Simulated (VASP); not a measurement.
# EuZn2P2: what each functional gives, and what it costs

Wanted: bands and gap of EuZn2P2 from one functional after another. The levels: LDA, PBEsol, r2SCAN, TB-mBJ, AM05, LAK and HSE06. The start is a computed cell from the Materials Project.

Program: VASP 6.6.1. Level of theory: PBEsol, DFT+U (Eu f 6 eV), spin-polarised from a ferromagnetic start (one magnetic atom a cell); plane waves and PAW (Eu, Zn, P), in the first sound run; inputs show where later runs differ. Results are calculated unless marked as measured.

## Step 1: The starting structure

Symmetry: P-3m1, No. 164, trigonal system. The conventional cell has a = 4.064 Å, b = 4.064 Å, c = 6.911 Å, α = 90.00°, β = 90.00°, γ = 120.00°. Eu has 6 P at 3.00 Å nearest. Zn has 4 P at 2.44 to 2.51 Å nearest. Nearest to P lie 4 Zn at 2.44 to 2.51 Å and 3 Eu at 3.00 Å. Farther neighbours are not listed.

Coordinates:

```
Eu Zn P
1.0
     4.06419    0.00000    0.00000
    -2.03209    3.51969    0.00000
     0.00000    0.00000    6.91073
Eu Zn P
1 2 2
Direct
  0.00000 0.00000 0.00000
  0.66667 0.33333 0.36594
  0.33333 0.66667 0.63406
  0.66667 0.33333 0.72977
  0.33333 0.66667 0.27023
```

## Step 2: Magnetic order: ferromagnetic

The properties of a magnet depend on its order, so a few collinear patterns are compared first on the cell as listed, beginning with all moments parallel. PBEsol restores the gradient expansion of exchange and is tuned for the cells of solids. A Hubbard U penalises fractional filling of the localised shell, which semilocal functionals favour.

The input, INCAR:

```
SYSTEM = EuZn2P2
PREC = Accurate
ENCUT = 450
EDIFF = 1E-06
NELM = 150
ISMEAR = -1
SIGMA = 0.05
LREAL = .FALSE.
ALGO = Normal
GGA = PS
NBANDS = 39
ISPIN = 2
MAGMOM = 7 0 0 0 0
LDAU = .TRUE.
LDAUTYPE = 2
LDAUL = 3 -1 -1
LDAUU = 6 0 0
LDAUJ = 0 0 0
LDAUPRINT = 1
LASPH = .TRUE.
LMAXMIX = 6
AMIX = 0.2
BMIX = 1E-04
AMIX_MAG = 0.8
BMIX_MAG = 1E-04
LORBIT = 11
LWAVE = .FALSE.
LCHARG = .FALSE.
KPAR = 8
ISIF = 2
```

The input, POSCAR:

```
EuZn2P2
1.0
    4.0641881185      0.0000000000      0.0000000000
   -2.0320940593      3.5196901564      0.0000000000
    0.0000000000      0.0000000000      6.9107270400
Eu Zn P
1 2 2
Direct
    0.0000000000      0.0000000000      0.0000000000
    0.6666666700      0.3333333300      0.3659414300
    0.3333333300      0.6666666700      0.6340585700
    0.6666666700      0.3333333300      0.7297661800
    0.3333333300      0.6666666700      0.2702338200
```

The input, KPOINTS:

```
Automatic mesh
0
Gamma
6 6 4
0 0 0
```

The projector-augmented-wave data sets are Eu, Zn and P (PBE family, release 64).

Started as:

```console
$ mpirun -np 8 vasp_std
```

Output:

```text
[banner, memory and clock lines left out]
running    8 mpi-ranks, on    1 nodes
 distrk:  each k-point on    1 cores,    8 groups
 distr:  one band on    1 cores,    1 groups

 POSCAR found type information on POSCAR EuZnP
 POSCAR found :  3 types and       5 ions
|                                                                             |
|           W    W    AA    RRRRR   N    N  II  N    N   GGGG   !!!           |
|           W    W   A  A   R    R  NN   N  II  NN   N  G    G  !!!           |
|           W    W  A    A  R    R  N N  N  II  N N  N  G       !!!           |
|           W WW W  AAAAAA  RRRRR   N  N N  II  N  N N  G  GGG   !            |
|           WW  WW  A    A  R   R   N   NN  II  N   NN  G    G                |
|           W    W  A    A  R    R  N    N  II  N    N   GGGG   !!!           |
|                                                                             |
|     For optimal performance we recommend to set                             |
|       NCORE = 2 up to number-of-cores-per-socket                            |
|     NCORE specifies how many cores store one orbital (NPAR=cpu/NCORE).      |
|     This setting can greatly improve the performance of VASP for DFT.       |
|     The default, NCORE=1 might be grossly inefficient on modern             |
|     multi-core architectures or massively parallel machines. Do your        |
|     Unfortunately you need to use the default for GW and RPA                |
|     calculations (for HF NCORE is supported but not extensively tested      |
|     yet).                                                                   |
|                                                                             |

|                                                                             |
|               ----> ADVICE to this user running VASP <----                  |
|                                                                             |
|     You enforced a specific xc type in the INCAR file but a different       |
|     [... a line on the potential file left out ...]
|     I HOPE YOU KNOW WHAT YOU ARE DOING!                                     |
|                                                                             |

 LDA part: xc-table for (Slater+PW92), standard interpolation
 POSCAR, INCAR and KPOINTS ok, starting setup
 FFT: planning ... GRIDC
 FFT: planning ... GRID_SOFT
 FFT: planning ... GRID
 WAVECAR not read
 entering main loop
       N       E                     dE             d eps       ncg     rms          rms(c)
DAV:   1     0.327673911844E+03    0.32767E+03   -0.19055E+04  5260   0.421E+03
DAV:   2     0.331578787404E+02   -0.29452E+03   -0.25883E+03  5122   0.473E+02
DAV:   3    -0.190939812920E+02   -0.52252E+02   -0.51046E+02  4807   0.149E+02
DAV:   4    -0.240019908629E+02   -0.49080E+01   -0.48805E+01  6488   0.395E+01
DAV:   5    -0.248748472292E+02   -0.87286E+00   -0.87199E+00  7027   0.124E+01    0.361E+01
DAV:   6    -0.292914955268E+02   -0.44166E+01   -0.35477E+00  6499   0.366E+01    0.200E+01
DAV:   7    -0.292723875493E+02    0.19108E-01   -0.19448E+00  6265   0.164E+01    0.133E+01
DAV:   8    -0.292431804177E+02    0.29207E-01   -0.50309E-01  6182   0.969E+00    0.996E+00
DAV:   9    -0.292457777666E+02   -0.25973E-02   -0.74309E-02  6958   0.232E+00    0.505E+00
DAV:  10    -0.292463576878E+02   -0.57992E-03   -0.19790E-02  5998   0.181E+00    0.225E+00
DAV:  11    -0.292420524723E+02    0.43052E-02   -0.14948E-02  6100   0.166E+00    0.599E-01
DAV:  12    -0.292417482540E+02    0.30422E-03   -0.25900E-03  5526   0.263E-01    0.381E-01
DAV:  13    -0.292417263415E+02    0.21912E-04   -0.77693E-04  6219   0.156E-01    0.276E-01
DAV:  14    -0.292417595106E+02   -0.33169E-04   -0.14425E-04  5830   0.802E-02    0.202E-01
DAV:  15    -0.292417509558E+02    0.85547E-05   -0.54151E-05  6415   0.630E-02    0.630E-02
DAV:  16    -0.292417466314E+02    0.43245E-05   -0.26989E-05  5823   0.571E-02    0.245E-02
DAV:  17    -0.292417467977E+02   -0.16632E-06   -0.77557E-06  5578   0.231E-02
   1 F= -.29241747E+02 E0= -.29240943E+02  d E =-.160832E-02  mag=     6.9999
```

Elapsed: 24 s, on 8 MPI ranks of AMD EPYC 9R45, shared host; peak memory 2.5 GiB; 3 min of CPU time.

The logs omit lines about the potential files and the build; timing stands in the text.

Parts of OUTCAR (step 2):

```text
ion  position               nearest neighbor table
   1  0.000  0.000  0.000-   4 3.00   5 3.00   4 3.00   5 3.00   4 3.00   5 3.00
   2  0.667  0.333  0.366-   5 2.44   5 2.44   5 2.44   4 2.51   3 2.99   3 2.99   3 2.99
   3  0.333  0.667  0.634-   4 2.44   4 2.44   4 2.44   5 2.51   2 2.99   2 2.99   2 2.99
   4  0.667  0.333  0.730-   3 2.44   3 2.44   3 2.44   2 2.51   1 3.00   1 3.00   1 3.00
   5  0.333  0.667  0.270-   2 2.44   2 2.44   2 2.44   3 2.51   1 3.00   1 3.00   1 3.00

  LATTYP: Found a hexagonal cell.
 ALAT       =     4.0641881185
 C/A-ratio  =     1.7003954636

 Subroutine GETGRP returns: Found 12 space group operations
 (whereof 12 operations were pure point group operations)

The static configuration has the point symmetry D_3d.

 Found     24 irreducible k-points:

   k-points           NKPTS =     24   k-points in BZ     NKDIM =     24   number of bands    NBANDS=     39

   dimension x,y,z NGX =    28 NGY =   28 NGZ =   48
   dimension x,y,z NGXF=    56 NGYF=   56 NGZF=   96

   ENCUT  =  450.0 eV  33.07 Ry    5.75 a.u.   7.03  7.03 11.95*2*pi/ulx,y,z

   NELECT =      51.0000    total number of electrons

 k-points in reciprocal lattice and weights: Automatic mesh
   0.00000000  0.00000000  0.00000000       0.007
   0.16666667  0.00000000  0.00000000       0.042
   0.33333333 -0.00000000  0.00000000       0.042
   0.50000000  0.00000000  0.00000000       0.021
   0.16666667  0.16666667  0.00000000       0.042
   0.33333333  0.16666667  0.00000000       0.083
   0.33333333  0.33333333  0.00000000       0.014
   0.00000000  0.00000000  0.25000000       0.014
   0.16666667  0.00000000  0.25000000       0.042
[...]
0.33333333  0.16666667  0.50000000       0.083
   0.33333333  0.33333333  0.50000000       0.014

atom =   1  type =  1  l = 3

 onsite density matrix

spin component  1

  0.9689  0.0000  0.0000 -0.0006  0.0000  0.0000  0.0000
  0.0000  0.9712  0.0000  0.0000  0.0041  0.0000  0.0000
  0.0000  0.0000  0.9690  0.0000 -0.0000  0.0041 -0.0000
 -0.0006  0.0000  0.0000  0.9746  0.0000  0.0000  0.0000
  0.0000  0.0041 -0.0000  0.0000  0.9690 -0.0000  0.0000
  0.0000  0.0000  0.0041  0.0000 -0.0000  0.9712 -0.0000
  0.0000  0.0000 -0.0000  0.0000  0.0000 -0.0000  0.9740

spin component  2

  0.0013  0.0000  0.0000  0.0011  0.0000  0.0000 -0.0000
  0.0000  0.0027 -0.0000  0.0000 -0.0004 -0.0000 -0.0000
  0.0000 -0.0000  0.0013  0.0000 -0.0000 -0.0004 -0.0000
  0.0011  0.0000  0.0000  0.0012  0.0000  0.0000 -0.0000
  0.0000 -0.0004 -0.0000  0.0000  0.0013  0.0000  0.0000
  0.0000 -0.0000 -0.0004  0.0000  0.0000  0.0027  0.0000
 -0.0000 -0.0000 -0.0000 -0.0000  0.0000  0.0000  0.0007

 occupancies and eigenvectors

  o =  0.0002  v =  0.0000  0.0000  0.0000  0.0000  0.0000  0.0000  0.0000  0.6849  0.0000 -0.0000 -0.7287 -0.0000  0.0000 -0.0000      0.0000  0.0000  0.0000  0.0000  0.0000  0.0000  0.0000  0.0000  0.0000  0.0000  0.0000  0.0000  0.0000  0.0000
  o =  0.0007  v =  0.0000  0.0000  0.0000  0.0000  0.0000  0.0000  0.0000  0.0000 -0.0000  0.0000 -0.0000 -0.0000  0.0000  1.0000      0.0000  0.0000  0.0000  0.0000  0.0000  0.0000  0.0000  0.0000  0.0000  0.0000  0.0000  0.0000  0.0000  0.0000
  o =  0.0012  v =  0.0000  0.0000  0.0000  0.0000  0.0000  0.0000  0.0000 -0.0000  0.2266  0.5392 -0.0000  0.7965  0.1534 -0.0000      0.0000  0.0000  0.0000  0.0000  0.0000  0.0000  0.0000  0.0000  0.0000  0.0000  0.0000  0.0000  0.0000  0.0000
  o =  0.0012  v =  0.0000  0.0000  0.0000  0.0000  0.0000  0.0000  0.0000 -0.0000  0.1534 -0.7965 -0.0000  0.5392 -0.2266  0.0000      0.0000  0.0000  0.0000  0.0000  0.0000  0.0000  0.0000  0.0000  0.0000  0.0000  0.0000  0.0000  0.0000  0.0000
  o =  0.0023  v =  0.0000  0.0000  0.0000  0.0000  0.0000  0.0000  0.0000  0.7287 -0.0000  0.0000  0.6849  0.0000 -0.0000 -0.0000      0.0000  0.0000  0.0000  0.0000  0.0000  0.0000  0.0000  0.0000  0.0000  0.0000  0.0000  0.0000  0.0000  0.0000
  o =  0.0028  v =  0.0000  0.0000  0.0000  0.0000  0.0000  0.0000  0.0000 -0.0000 -0.7864  0.1575 -0.0000  0.2237 -0.5538 -0.0000      0.0000  0.0000  0.0000  0.0000  0.0000  0.0000  0.0000  0.0000  0.0000  0.0000  0.0000  0.0000  0.0000  0.0000
  o =  0.0028  v =  0.0000  0.0000  0.0000  0.0000  0.0000  0.0000  0.0000  0.0000  0.5538  0.2237  0.0000 -0.1575 -0.7864 -0.0000      0.0000  0.0000  0.0000  0.0000  0.0000  0.0000  0.0000  0.0000  0.0000  0.0000  0.0000  0.0000  0.0000  0.0000
  o =  0.9658  v = -0.0000 -0.5050  0.4438  0.0000  0.6570 -0.3411  0.0000  0.0000  0.0000  0.0000  0.0000  0.0000  0.0000  0.0000      0.0000  0.0000  0.0000  0.0000  0.0000  0.0000  0.0000  0.0000  0.0000  0.0000  0.0000  0.0000  0.0000  0.0000
  o =  0.9658  v =  0.0000  0.3411  0.6570 -0.0000 -0.4438 -0.5050  0.0000  0.0000  0.0000  0.0000  0.0000  0.0000  0.0000  0.0000      0.0000  0.0000  0.0000  0.0000  0.0000  0.0000  0.0000  0.0000  0.0000  0.0000  0.0000  0.0000  0.0000  0.0000
  o =  0.9688  v =  0.9946 -0.0000  0.0000  0.1040  0.0000 -0.0000 -0.0000  0.0000  0.0000  0.0000  0.0000  0.0000  0.0000  0.0000      0.0000  0.0000  0.0000  0.0000  0.0000  0.0000  0.0000  0.0000  0.0000  0.0000  0.0000  0.0000  0.0000  0.0000
  o =  0.9740  v = -0.0000  0.0000 -0.0000  0.0000  0.0000 -0.0000 -1.0000  0.0000  0.0000  0.0000  0.0000  0.0000  0.0000  0.0000      0.0000  0.0000  0.0000  0.0000  0.0000  0.0000  0.0000  0.0000  0.0000  0.0000  0.0000  0.0000  0.0000  0.0000
  o =  0.9743  v =  0.0000  0.6570  0.3411 -0.0000  0.5050  0.4438 -0.0000  0.0000  0.0000  0.0000  0.0000  0.0000  0.0000  0.0000      0.0000  0.0000  0.0000  0.0000  0.0000  0.0000  0.0000  0.0000  0.0000  0.0000  0.0000  0.0000  0.0000  0.0000
  o =  0.9743  v = -0.0000 -0.4438  0.5050  0.0000 -0.3411  0.6570 -0.0000  0.0000  0.0000  0.0000  0.0000  0.0000  0.0000  0.0000      0.0000  0.0000  0.0000  0.0000  0.0000  0.0000  0.0000  0.0000  0.0000  0.0000  0.0000  0.0000  0.0000  0.0000
  o =  0.9746  v = -0.1040  0.0000  0.0000  0.9946  0.0000  0.0000  0.0000  0.0000  0.0000  0.0000  0.0000  0.0000  0.0000  0.0000      0.0000  0.0000  0.0000  0.0000  0.0000  0.0000  0.0000  0.0000  0.0000  0.0000  0.0000  0.0000  0.0000  0.0000

 average (electrostatic) potential at core
       1 -36.5582       2 -35.4525       3 -35.4525       4 -84.0845       5 -84.0845

 E-fermi :   4.2240

 spin component 1
 k-point     1 :       0.0000    0.0000    0.0000
  band No.  band energies     occupation
    ...
     25       3.0163      1.00000
     26       3.0883      1.00000
     27       4.1192      0.89056
     28       4.2025      0.60594
     29       4.2025      0.60594
     30       4.8719      0.00000
     31       5.1454      0.00000
     32       5.7295      0.00000
     33       6.3111      0.00000
     34       6.3111      0.00000
    ...

 k-point     2 :       0.1667    0.0000    0.0000
  band No.  band energies     occupation
    ...
     25       3.0242      1.00000
     26       3.1045      1.00000
     27       3.2215      1.00000
     28       3.6251      0.99999
     29       3.6595      0.99999
     30       5.2485      0.00000
     31       5.7740      0.00000
     32       6.6701      0.00000
     33       7.0204      0.00000
     34       7.0975      0.00000
    ...

 k-point     3 :       0.3333   -0.0000    0.0000
  band No.  band energies     occupation
    ...
     25       3.0080      1.00000
     26       3.0512      1.00000
     27       3.0732      1.00000
     28       3.1935      1.00000
     29       3.2256      1.00000
     30       4.5924      0.00063
     31       6.5571      0.00000
     32       7.2840      0.00000
     33       7.7087      0.00000
     34       7.9554      0.00000
    ...

 k-point     4 :       0.5000    0.0000    0.0000
  band No.  band energies     occupation
    ...
     25       3.0042      1.00000
     26       3.0323      1.00000
     27       3.0410      1.00000
     28       3.1139      1.00000
     29       3.1933      1.00000
     30       4.2935      0.19935
     31       6.6272      0.00000
     32       7.0202      0.00000
     33       8.5231      0.00000
     34       9.2196      0.00000
    ...

 k-point     5 :       0.1667    0.1667    0.0000
  band No.  band energies     occupation
    ...
     25       3.0355      1.00000
     26       3.0653      1.00000
     27       3.0908      1.00000
     28       3.1079      1.00000
     29       3.4439      1.00000
     30       5.6206      0.00000
     31       6.2211      0.00000
     32       6.8757      0.00000
     33       7.5999      0.00000
     34       7.6760      0.00000
    ...

 k-point     6 :       0.3333    0.1667    0.0000
  band No.  band energies     occupation
    ...
     25       3.0091      1.00000
     26       3.0356      1.00000
     27       3.0476      1.00000
     28       3.0653      1.00000
     29       3.1302      1.00000
     30       5.7134      0.00000
     31       6.7481      0.00000
     32       7.1391      0.00000
     33       7.8180      0.00000
     34       8.3304      0.00000
    ...

  Total       -0.9633941     -0.9633941     -0.7335438      0.0000000      0.0000000     -0.0000000
  in kB      -15.6139431    -15.6139431    -11.8887081      0.0000000      0.0000000     -0.0000000
  external PRESSURE =     -14.3721981 kB  Pullay stress =       0.0000000 kB

  energy-cutoff  :      450.00
  volume of cell :       98.86
      direct lattice vectors                 reciprocal lattice vectors
     4.064188118  0.000000000  0.000000000     0.246051603  0.142057959  0.000000000
    -2.032094059  3.519690156  0.000000000     0.000000000  0.284115918  0.000000000
     0.000000000  0.000000000  6.910727040     0.000000000  0.000000000  0.144702575

 POSITION                                       TOTAL-FORCE (eV/Angst)
 -----------------------------------------------------------------------------------
      0.00000      0.00000      0.00000         0.000000      0.000000      0.000000
      2.03209      1.17323      2.52892         0.000000     -0.000000      0.052793
     -0.00000      2.34646      4.38181        -0.000000      0.000000     -0.052793
      2.03209      1.17323      5.04321         0.000000      0.000000     -0.000820
     -0.00000      2.34646      1.86751        -0.000000     -0.000000      0.000820
 -----------------------------------------------------------------------------------
    total drift:                               -0.000000      0.000000      0.000000

  FREE ENERGIE OF THE ION-ELECTRON SYSTEM (eV)
  ---------------------------------------------------
  free  energy   TOTEN  =       -29.2417467977 eV

  energy  without entropy=      -29.2401384812  energy(sigma->0) =      -29.24094264

 total charge
# of ion       s       p       d       f       tot
--------------------------------------------------
    1        2.030   5.745   0.316   6.800  14.892
    2        0.548   0.491   9.758   0.000  10.797
    3        0.548   0.491   9.758   0.000  10.797
    4        1.015   1.505   0.000   0.000   2.520
    5        1.015   1.505   0.000   0.000   2.520
--------------------------------------------------
tot          5.156   9.737  19.832   6.800  41.526

 magnetization (x)
# of ion       s       p       d       f       tot
--------------------------------------------------
    1       -0.011  -0.101   0.058   6.779   6.725
    2       -0.002  -0.003  -0.001   0.000  -0.005
    3       -0.002  -0.003  -0.001   0.000  -0.005
    4       -0.005  -0.021   0.000   0.000  -0.026
    5       -0.005  -0.021   0.000   0.000  -0.026
--------------------------------------------------
tot         -0.025  -0.149   0.056   6.779   6.661

[... 6 further parts left out ...]
```

The gap is read on the k-mesh alone, so it is an upper bound where the band edges lie off the mesh. The gap is under twice the smearing width, so the edge states are partly filled and the run can't tell a small gap from a semimetal. Direct gaps are counted within one spin. The PAW data sets were made with PBE, which is usual practice but a small mismatch for other functionals.

This step gave:

| Property | Result |
| --- | --- |
| SCF cycles | 17 |
| electrons | 51 |
| bands | 39 |
| irreducible k-points | 24 |
| symmetry operations | 12 |
| free energy (TOTEN) | -29.24 eV |
| energy at zero smearing | -29.24 eV |
| Fermi energy | 4.224 eV |
| pressure | -1.437 GPa |
| moment of the cell, from the last line of the log | 7.000 μB |
| metallic | no |
| valence top at k | 0, 0, 0 |
| conduction bottom at k | 0.5, 0, 0 |
| least direct gap on the k-mesh, within one spin | 0.6694 eV |
| gap on the k-mesh | 0.09100 eV |

Spin moment in the PAW sphere by atom:

```csv
atom,spin moment in the PAW sphere (μB)
Eu1,6.72
Zn2,-0.01
Zn3,-0.01
P4,-0.03
P5,-0.03
```

Force by atom:

```csv
atom,x (eV/Å),y (eV/Å),z (eV/Å),size
Eu1,0.0000,0.0000,0.0000,0.0000
Zn2,0.0000,0.0000,0.0528,0.0528
Zn3,0.0000,0.0000,-0.0528,0.0528
P4,0.0000,0.0000,-0.0008,0.0008
P5,0.0000,0.0000,0.0008,0.0008
```

The run ends ferromagnetic with a largest moment of 6.72 μB, and the mesh shows a gap of 0.09 eV.

(Continued in part 2 of 9.)

[Lines on the potential files, build, host, timing and source positions are cut from VASP's logs without a mark.]

[Logs are printed without paths, hosts, clocks, repeated set-up lines and the standing remarks that a program may print on its own settings, such as how far it seeks lower states.]

[Hosts, paths, dates, database ids (printed as entryN), source tags and the programs' standing remarks are cut or masked in the printed files.]

[A measured line is paired with the nearest computed mode of its activity, which favours agreement.]

[In band tables of VASP the shares of atoms and orbitals are scaled to a sum of 1 inside the atoms' spheres.]
